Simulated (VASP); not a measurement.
# CsO2 (I4/mmm) in VASP: further runs

Runs on CsO2. Level: PBEsol. Tasks: single point, relaxation of cell and atoms.

Everything below comes from runs of VASP 6.6.1. Logs are shortened: lines on timing, memory, paths and dates and some standing lists are left out, and cuts for length are marked.

## Step 1: The cell of the first run

Symmetry: I4/mmm, No. 139, tetragonal system. Conventional cell: a = 4.327 Å, b = 4.327 Å, c = 7.119 Å, α = 90.00°, β = 90.00°, γ = 90.00°. Cs (site symmetry 4/mmm) has 10 O at 2.90 to 3.13 Å within 3.8 Å. O (site symmetry 4mm) has 1 O at 1.33 Å within 1.8 Å.

## Step 2: Single point, PBEsol

INCAR reads:

```
PREC = Accurate ; ENCUT = 520
EDIFF = 1E-6 ; ISMEAR = 0
SIGMA = 0.05 ; LREAL = False
LASPH = True ; NELM = 100
ALGO = Normal ; ISIF = 2
LWAVE = False ; LCHARG = False
GGA = PS ; NBANDS = 18
```

KPOINTS reads:

```
Automatic mesh
0
Gamma
  10 10 10
```

POSCAR reads:

```
CsO2
1.0
   -2.1634485400      2.1634485400      3.5596160274
    2.1634485400     -2.1634485400      3.5596160274
    2.1634485400      2.1634485400     -3.5596160274
Cs O
1 2
Direct
    0.0000000000      0.0000000000      0.0000000000
    0.4068561010      0.4068561010      0.0000000000
    0.5931438990      0.5931438990      0.0000000000
```

Potentials or basis: VASP PAW PBE potentials, release 64 (Cs_sv, O).

Run with:

```
$ cat potpaw_PBE.64/Cs_sv/POTCAR potpaw_PBE.64/O/POTCAR > POTCAR
$ mpirun -np 1 vasp_std > vasp.out
```

OUTCAR:

```text
PREC = Accurate
   ENCUT = 520
   EDIFF = 1E-6
   ISMEAR = 0
   LREAL = False
   LASPH = True
   NELM = 100
   ISIF = 2
   GGA = PS

 ion  position               nearest neighbor table
   1  0.000  0.000  0.000-
   2  0.407  0.407  0.000-   3 1.33
   3  0.593  0.593  0.000-   2 1.33

  LATTYP: Found a body centered tetragonal cell.
 ALAT       =     4.3268970800
 C/A-ratio  =     1.6453435160

  Lattice vectors:

 A1 = (  -2.1634485400,   2.1634485400,   3.5596160274)
 A2 = (   2.1634485400,  -2.1634485400,   3.5596160274)
 A3 = (   2.1634485400,   2.1634485400,  -3.5596160274)

Analysis of symmetry for initial positions (statically):
=====================================================================
 Subroutine PRICEL returns:
 Original cell was already a primitive cell.

 Routine SETGRP: Setting up the symmetry group for a
 body centered tetragonal supercell.

 Subroutine GETGRP returns: Found 16 space group operations
 (whereof 16 operations were pure point group operations)
 out of a pool of 16 trial point group operations.

The static configuration has the point symmetry D_4h.

Analysis of symmetry for dynamics (positions and initial velocities):
=====================================================================
 Subroutine PRICEL returns:
 Original cell was already a primitive cell.

 Routine SETGRP: Setting up the symmetry group for a
 body centered tetragonal supercell.

 Subroutine GETGRP returns: Found 16 space group operations
 (whereof 16 operations were pure point group operations)
 out of a pool of 16 trial point group operations.

The dynamic configuration has the point symmetry D_4h.

 Subroutine INISYM returns: Found 16 space group operations
 (whereof 16 operations are pure point group operations),
 and found     1 'primitive' translations

----------------------------------------------------------------------------------------

                                     Primitive cell

  volume of cell :      66.6433

  direct lattice vectors                    reciprocal lattice vectors
    -2.163448540  2.163448540  3.559616027     0.000000000  0.231112500  0.140464588
     2.163448540 -2.163448540  3.559616027     0.231112500  0.000000000  0.140464588
     2.163448540  2.163448540 -3.559616027     0.231112500  0.231112500  0.000000000

  length of vectors
     4.693813528  4.693813528  4.693813528     0.270450158  0.270450158  0.326842431

  position of ions in fractional coordinates (direct lattice)
     0.000000000  0.000000000  0.000000000
     0.406856101  0.406856101  0.000000000
     0.593143899  0.593143899  0.000000000

  ion indices of the primitive-cell ions
   primitive index   ion index
                 1           1
                 2           2
                 3           3

----------------------------------------------------------------------------------------

 KPOINTS: Automatic mesh

Automatic generation of k-mesh.
 Grid dimensions read from file:
 generate k-points for:   10   10   10

 Generating k-lattice:

  Cartesian coordinates                     Fractional coordinates (reciprocal lattice)
     0.000000000  0.023111250  0.014046459     0.100000000 -0.000000000  0.000000000
     0.023111250  0.000000000  0.014046459    -0.000000000  0.100000000  0.000000000
     0.023111250  0.023111250  0.000000000     0.000000000  0.000000000  0.100000000

  Length of vectors
     0.027045016  0.027045016  0.032684243

  Shift w.r.t. Gamma in fractional coordinates (k-lattice)
     0.000000000  0.000000000  0.000000000

 Subroutine IBZKPT returns following result:
 ===========================================

 Found    102 irreducible k-points:

 Following reciprocal coordinates:
            Coordinates               Weight
  0.000000  0.000000  0.000000      1.000000
  0.100000  0.000000  0.000000      8.000000
  0.200000  0.000000  0.000000      8.000000
  0.300000 -0.000000  0.000000      8.000000
  0.400000 -0.000000  0.000000      8.000000
  0.500000 -0.000000  0.000000      4.000000
[... 16 lines left out ...]
  0.300000  0.300000  0.000000      8.000000
  0.400000  0.300000  0.000000     16.000000
 [... further k-points ...]
   k-points           NKPTS =    102   k-points in BZ     NKDIM =    102   number of bands    NBANDS=     18
   number of dos      NEDOS =    301   number of ions     NIONS =      3
   total plane-waves  NPLWV =  46656
   dimension x,y,z NGX =    36 NGY =   36 NGZ =   36
   dimension x,y,z NGXF=    72 NGYF=   72 NGZF=   72
   ions per type =               1   2
   NGX,Y,Z   is equivalent  to a cutoff of  12.75, 12.75, 12.75 a.u.
   NGXF,Y,Z  is equivalent  to a cutoff of  25.50, 25.50, 25.50 a.u.
 SYSTEM =  unknown system
   PREC   = accura    normal or accurate (medium, high low for compatibility)
   ISTART =      0    job   : 0-new  1-cont  2-samecut
   ICHARG =      2    charge: 1-file 2-atom 10-const
   ISPIN  =      1    spin polarized calculation?
   LNONCOLLINEAR =      F non collinear calculations
   LSORBIT =      F    spin-orbit coupling
   LASPH  =      T    aspherical Exc in radial PAW
   ENCUT  =  520.0 eV  38.22 Ry    6.18 a.u.   8.73  8.73  8.73*2*pi/ulx,y,z
   NELM   =    100;   NELMIN=  2; NELMDL= -5     # of ELM steps
   EDIFF  = 0.1E-05   stopping-criterion for ELM
   LREAL  =      F    real-space projection
   EDIFFG = 0.1E-04   stopping-criterion for IOM
   NSW    =      0    number of steps for IOM
   IBRION =     -1    ionic relax: 0-MD 1-quasi-New 2-CG
   NFREE  =      0    steps in history (QN), initial steepest desc. (CG)
   ISIF   =      2    stress and relaxation
   ISYM   =      2    0-nonsym 1-usesym 2-fastsym
   POTIM  = 0.5000    time-step for ionic-motion
   TEBEG  =    0.0;   TEEND  =   0.0 temperature during run
   PSTRESS=    0.0 pullay stress
   NELECT =      21.0000    total number of electrons
   NUPDOWN=      -1.0000    fix difference up-down
   EMIN   =  10.00;   EMAX   =-10.00  energy-range for DOS
   EFERMI =   0.00;   METHOD = LEGACY
   ISMEAR =     0;   SIGMA  =   0.05  broadening in eV -4-tet -1-fermi 0-gaus
   EFERMI_NEDOS =   21; number of points for ismear=-14 and -15
   IALGO  =     38    algorithm
   IMIX   =      4    mixing-type and parameters
     AMIX     =   0.40;   BMIX     =  1.00
     AMIX_MAG =   1.60;   BMIX_MAG =  1.00
[... 16 lines left out ...]

 number of electron      20.9999999 magnetization

 Free energy of the ion-electron system (eV)
  ---------------------------------------------------
  ext. energy  EPLUGINS =         0.00000000
  ---------------------------------------------------
  free energy    TOTEN  =       -13.84249913 eV

  energy without entropy =      -13.82990368  energy(sigma->0) =      -13.83620140

 E-fermi :   0.8141     XC(G=0):  -8.6999

 val. band max:        0.8136617592   @ k =  -0.3000  -0.3000   0.2000
 cond. band min:       0.8171264728   @ k =  -0.2000   0.4000   0.1000
 fundamental gap:      0.0034647136
 Fermi energy:         0.8141202643

 k-point     1 :       0.0000    0.0000    0.0000
  band No.  band energies     occupation
      1     -22.7270      2.00000
      2     -19.5667      2.00000
      3     -13.0504      2.00000
      4      -6.4956      2.00000
      5      -6.4956      2.00000
      6      -6.1947      2.00000
[... 10 lines left out ...]
     17       8.4636      0.00000
     18       8.6610      0.00000

 k-point     2 :       0.1000    0.0000    0.0000
  band No.  band energies     occupation
      1     -22.7202      2.00000
      2     -19.5714      2.00000
      3     -13.0535      2.00000
      4      -6.5551      2.00000
      5      -6.4736      2.00000
      6      -6.4030      2.00000
[... 10 lines left out ...]
     17       8.7658      0.00000
     18       9.0079      0.00000

 k-point     3 :       0.2000    0.0000    0.0000
  band No.  band energies     occupation
      1     -22.7018      2.00000
      2     -19.5837      2.00000
      3     -13.0618      2.00000
      4      -6.8436      2.00000
      5      -6.4840      2.00000
      6      -6.4113      2.00000
[... 10 lines left out ...]
     17       9.0805      0.00000
     18       9.6862      0.00000

 k-point     4 :       0.3000   -0.0000    0.0000
  band No.  band energies     occupation
      1     -22.6790      2.00000
      2     -19.5992      2.00000
      3     -13.0723      2.00000
      4      -7.1214      2.00000
      5      -6.5154      2.00000
      6      -6.3218      2.00000
[... 10 lines left out ...]
     17       9.5350      0.00000
     18      10.3736      0.00000

 k-point     5 :       0.4000   -0.0000    0.0000
  band No.  band energies     occupation
      1     -22.6603      2.00000
      2     -19.6120      2.00000
      3     -13.0808      2.00000
      4      -7.3037      2.00000
      5      -6.5356      2.00000
      6      -6.2351      2.00000
[... 10 lines left out ...]
     17       9.9869      0.00000
     18      11.1340      0.00000

 k-point     6 :       0.5000   -0.0000    0.0000
  band No.  band energies     occupation
      1     -22.6531      2.00000
      2     -19.6169      2.00000
      3     -13.0841      2.00000
      4      -7.3669      2.00000
      5      -6.5427      2.00000
      6      -6.1972      2.00000
[... 10 lines left out ...]
     17      10.1953      0.00000
     18      11.8515      0.00000

 k-point     7 :       0.1000    0.1000    0.0000
  band No.  band energies     occupation
      1     -22.7106      2.00000
      2     -19.5775      2.00000
      3     -13.0545      2.00000
      4      -6.7920      2.00000
      5      -6.5980      2.00000
      6      -6.4006      2.00000
[... 10 lines left out ...]
     17       8.9180      0.00000
     18       9.6352      0.00000

 k-point     8 :       0.2000    0.1000    0.0000
  band No.  band energies     occupation
      1     -22.6918      2.00000
      2     -19.5889      2.00000
      3     -13.0623      2.00000
      4      -7.0675      2.00000
      5      -6.6743      2.00000
      6      -6.3466      2.00000
[... 10 lines left out ...]
     17       9.2755      0.00000
     18      10.2540      0.00000
[... 229 lines left out ...]
     17      10.5055      0.00000
     18      11.5065      0.00000

 k-point    20 :      -0.4000    0.2000   -0.0000
  band No.  band energies     occupation
      1     -22.6609      2.00000
      2     -19.5906      2.00000
      3     -13.1083      2.00000
      4      -7.0360      2.00000
      5      -6.7076      2.00000
      6      -6.5810      2.00000
[... 10 lines left out ...]
     17       9.7208      0.00000
     18      10.4432      0.00000

 k-point    21 :      -0.3000    0.2000    0.0000
  band No.  band energies     occupation
      1     -22.6770      2.00000
      2     -19.5850      2.00000
      3     -13.0989      2.00000
      4      -6.8376      2.00000
      5      -6.6428      2.00000
      6      -6.3421      2.00000
[... 10 lines left out ...]
     17       9.0991      0.00000
     18       9.5629      0.00000

 k-point    22 :      -0.2000    0.2000    0.0000
  band No.  band energies     occupation
      1     -22.6928      2.00000
      2     -19.5813      2.00000
      3     -13.0845      2.00000
      4      -6.7249      2.00000
      5      -6.4697      2.00000
      6      -6.2224      2.00000
[... 10 lines left out ...]
     17       8.6801      0.00000
     18       9.1553      0.00000

 k-point    23 :       0.3000    0.3000    0.0000
  band No.  band energies     occupation
      1     -22.6503      2.00000
      2     -19.5913      2.00000
      3     -13.1050      2.00000
      4      -7.2105      2.00000
      5      -7.2023      2.00000
      6      -6.5754      2.00000
[... 10 lines left out ...]
     17       9.9947      0.00000
     18      11.9951      0.00000

 k-point    24 :       0.4000    0.3000    0.0000
  band No.  band energies     occupation
      1     -22.6459      2.00000
      2     -19.5831      2.00000
      3     -13.1218      2.00000
      4      -7.3220      2.00000
      5      -7.0463      2.00000
      6      -6.7227      2.00000
[... 10 lines left out ...]
     17      10.3755      0.00000
     18      11.5672      0.00000

 [... further k-points ...]
[... 5 lines left out ...]
  --------------------------------------------------------------------------------------
  -------------------------------------------------------------------------------------
  Total       -0.0184964     -0.0184964      0.6579086      0.0000000      0.0000000      0.0000000
  in kB       -0.4446737     -0.4446737     15.8168452      0.0000000      0.0000000      0.0000000
  external PRESSURE =       4.9758326 kB  Pullay stress =       0.0000000 kB

 VOLUME and BASIS-vectors are now :
 -----------------------------------------------------------------------------
  energy-cutoff  :      520.00
  volume of cell :       66.64
      direct lattice vectors                 reciprocal lattice vectors
    -2.163448540  2.163448540  3.559616027     0.000000000  0.231112500  0.140464588
     2.163448540 -2.163448540  3.559616027     0.231112500  0.000000000  0.140464588
     2.163448540  2.163448540 -3.559616027     0.231112500  0.231112500  0.000000000

 POSITION                                       TOTAL-FORCE (eV/Angst)
 -----------------------------------------------------------------------------------
      0.00000      0.00000      0.00000         0.000000      0.000000     -0.000000
      0.00000      0.00000      2.89650        -0.000000     -0.000000     -0.514245
      0.00000      0.00000      4.22273        -0.000000     -0.000000      0.514245
 -----------------------------------------------------------------------------------
    total drift:                                0.000000     -0.000000      0.000000

  FREE ENERGIE OF THE ION-ELECTRON SYSTEM (eV)
  ---------------------------------------------------
  free  energy   TOTEN  =       -13.8424991263 eV

  energy  without entropy=      -13.8299036804  energy(sigma->0) =      -13.83620140
```

Wall time 2 min (1 thread of Intel Xeon Platinum 8488C (Sapphire Rapids), shared host); peak memory 0.27 GiB.

Results:

```
Free energy            : -13.8425 eV
Pressure               : 0.5 GPa
Largest force          : 0.514 eV/Å
Band gap on the k mesh : zero (an odd number of electrons rules out a gap without spin polarisation)
```

Forces on the atoms (eV/Å):
```
Cs   0.000  0.000  0.000
O    0.000  0.000 -0.514
O    0.000  0.000  0.514
```

Caveat: the PAW data sets were made with another functional, which shifts forces and pressure a little; spin-orbit coupling is left out, which moves the levels of the heavy elements; an odd number of electrons without spin polarisation forces a metal; a magnetic or distorted state may lie lower.

## Step 3: Relaxation of cell and atoms, PBEsol

This run uses another cell than the first one, of 24.80 Å³/atom.

INCAR reads:

```
  ALGO = Normal
  EDIFF = 1E-6
  EDIFFG = -0.01
  ENCUT = 600
  GGA = PS
  IBRION = 2
  ISIF = 3
  ISMEAR = 0
  LASPH = T
  LCHARG = F
  LREAL = F
  LWAVE = F
  NELM = 100
  NSW = 80
  PREC = Accurate
  SIGMA = 0.05
```

KPOINTS reads:

```
k-points
0
Gamma
  10 10 10
```

POSCAR reads:

```
CsO2
1.0
   -2.2459369317      2.2459369317      3.6872093920
    2.2459369317     -2.2459369317      3.6872093920
    2.2459369317      2.2459369317     -3.6872093920
Cs O
1 2
Direct
    0.0000000000      0.0000000000      0.0000000000
    0.4189000000      0.4189000000      0.0000000000
    0.5811000000      0.5811000000      0.0000000000
```

Potentials or basis: VASP PAW PBE potentials, release 64 (Cs_sv, O).

Run with:

```
$ cat potpaw_PBE.64/Cs_sv/POTCAR potpaw_PBE.64/O/POTCAR > POTCAR
$ mpirun -np 1 vasp_std > vasp.out
```

It took 25 min on 1 thread of Intel Xeon Platinum 8488C (Sapphire Rapids), shared host; peak memory 0.34 GiB.

The run converged. Its results:

| Quantity | Value |
| --- | --- |
| Free energy | -13.8604 eV |
| Relaxed volume | 22.15 Å³/atom |
| Relaxed cell | a = 4.692 Å, b = 4.692 Å, c = 4.692 Å, α = 125.18°, β = 125.18°, γ = 81.23° |
| Space group after relaxing (to 0.1 Å) | I4/mmm (No. 139) |
| Pressure after relaxing | 0.0 GPa |
| Band gap on the k mesh | zero (an odd number of electrons rules out a gap without spin polarisation) |

Final structure:
```xyz
3
Lattice="-2.1599 2.1599 3.5617 2.1599 -2.1599 3.5617 2.1599 2.1599 -3.5617" Properties=species:S:1:pos:R:3 pbc="T T T"
Cs    0.0000    0.0000    0.0000
O     0.0000    0.0000    2.8929
O     0.0000    0.0000    4.2306
```

Levels at points of the mesh, in eV from the Fermi level:
| k point | band 8 | band 9 | band 10 | band 11 | band 12 | band 13 | band 14 |
| --- | --- | --- | --- | --- | --- | --- | --- |
| (0.00, 0.00, 0.00) | -4.69 | -4.69 | -0.41 | -0.41 | 4.22 | 5.28 | 7.56 |
| (0.50, 0.00, 0.00) | -5.34 | -5.25 | -0.06 | -0.03 | 4.50 | 6.01 | 7.39 |
| (0.50, 0.50, 0.00) | -4.42 | -4.23 | -0.88 | 0.09 | 5.91 | 6.69 | 7.14 |
| (0.50, 0.50, 0.50) | -4.49 | -4.49 | 0.14 | 0.14 | 3.93 | 6.00 | 6.39 |

Caveat: the standard files for N, O and F lose accuracy on very short bonds; the PAW data sets were made with another functional, which shifts forces and pressure a little; spin-orbit coupling is left out, which moves the levels of the heavy elements; an odd number of electrons without spin polarisation forces a metal; a magnetic or distorted state may lie lower.

## Step 4: Single point, PBEsol (21.77 Å³/atom)

This run uses another cell than the first one, of 21.77 Å³/atom.

INCAR reads:

```
SYSTEM = CsO2
  PREC = Accurate
  ENCUT = 520
  EDIFF = 1E-6
  ISMEAR = 0
  SIGMA = 0.05
  LREAL = .False.
  LASPH = .True.
  NELM = 100
  ALGO = Normal
  ISIF = 2
  LWAVE = .False.
  LCHARG = .False.
  GGA = PS
  NBANDS = 18
```

KPOINTS reads:

```
regular mesh
0
Gamma
  10 10 10
  0 0 0
```

POSCAR reads:

```
CsO2
1.0
   -2.1474113155      2.1474113155      3.5407225241
    2.1474113155     -2.1474113155      3.5407225241
    2.1474113155      2.1474113155     -3.5407225241
Cs O
1 2
Direct
    0.0000000000      0.0000000000      0.0000000000
    0.4064096270      0.4064096270      0.0000000000
    0.5935903730      0.5935903730      0.0000000000
```

Run with:

```
$ cat potpaw_PBE.64/Cs_sv/POTCAR potpaw_PBE.64/O/POTCAR > POTCAR
$ mpirun -np 1 vasp_std > vasp.out
```

Wall time 79 s (1 thread of Intel Xeon Platinum 8488C (Sapphire Rapids), shared host); peak memory 0.26 GiB.

It converged, with:

```
Free energy            : -13.8392 eV
Pressure               : 1.0 GPa
Largest force          : 0.518 eV/Å
Band gap on the k mesh : zero (an odd number of electrons rules out a gap without spin polarisation)
```

Forces in eV/Å, atoms in the order of the input:
```
Cs   0.000  0.000  0.000
O    0.000  0.000 -0.518
O    0.000  0.000  0.518
```

Stress tensor (GPa, compression positive):
```
0.44 0.00 0.00
0.00 0.44 0.00
0.00 0.00 2.11
```

Levels at points of the mesh, in eV from the Fermi level:
```csv
k point,band 8,band 9,band 10,band 11,band 12,band 13,band 14,band 15
"(0.00, 0.00, 0.00)",-4.80,-4.80,-0.43,-0.43,4.24,5.24,7.57,7.63
"(0.50, 0.00, 0.00)",-5.50,-5.28,-0.06,-0.03,4.52,6.07,7.46,7.82
"(0.50, 0.50, 0.00)",-4.51,-4.30,-0.92,0.09,5.92,6.71,7.39,8.27
"(0.50, 0.50, 0.50)",-4.57,-4.57,0.14,0.14,3.86,6.02,6.58,8.73
```

Caveat: the PAW data sets were made with another functional, which shifts forces and pressure a little; spin-orbit coupling is left out, which moves the levels of the heavy elements; an odd number of electrons without spin polarisation forces a metal; a magnetic or distorted state may lie lower.

## Step 5: Overview

```csv
task,cell,cutoff (eV),gap on the mesh (eV),pressure (GPa),largest force (eV/Å)
single point,"a = 4.694 Å, angles 125.1, 125.1, 81.4°, 3 atoms, atomic positions A",520,none,0.5,0.51
relaxation of cell and atoms,"relaxed from a = 4.867 Å, angles 125.0, 125.0, 81.5°, 3 atoms, atomic positions B",600,none,0.0,-
single point,"a = 4.665 Å, angles 125.2, 125.2, 81.2°, 3 atoms, atomic positions A",520,none,1.0,0.52
```

Alike in all rows: level PBEsol; potentials or basis VASP PAW PBE potentials, release 64 (Cs_sv, O); no spin polarisation; k mesh 10 × 10 × 10; smearing gaussian 0.05 eV.

Caveats: the PAW data sets were made with another functional, which shifts forces and pressure a little; spin-orbit coupling is left out, which moves the levels of the heavy elements; an odd number of electrons without spin polarisation forces a metal; a magnetic or distorted state may lie lower; the standard files for N, O and F lose accuracy on very short bonds (at least some runs).

Absolute energies hang on the potentials; compare differences alone.
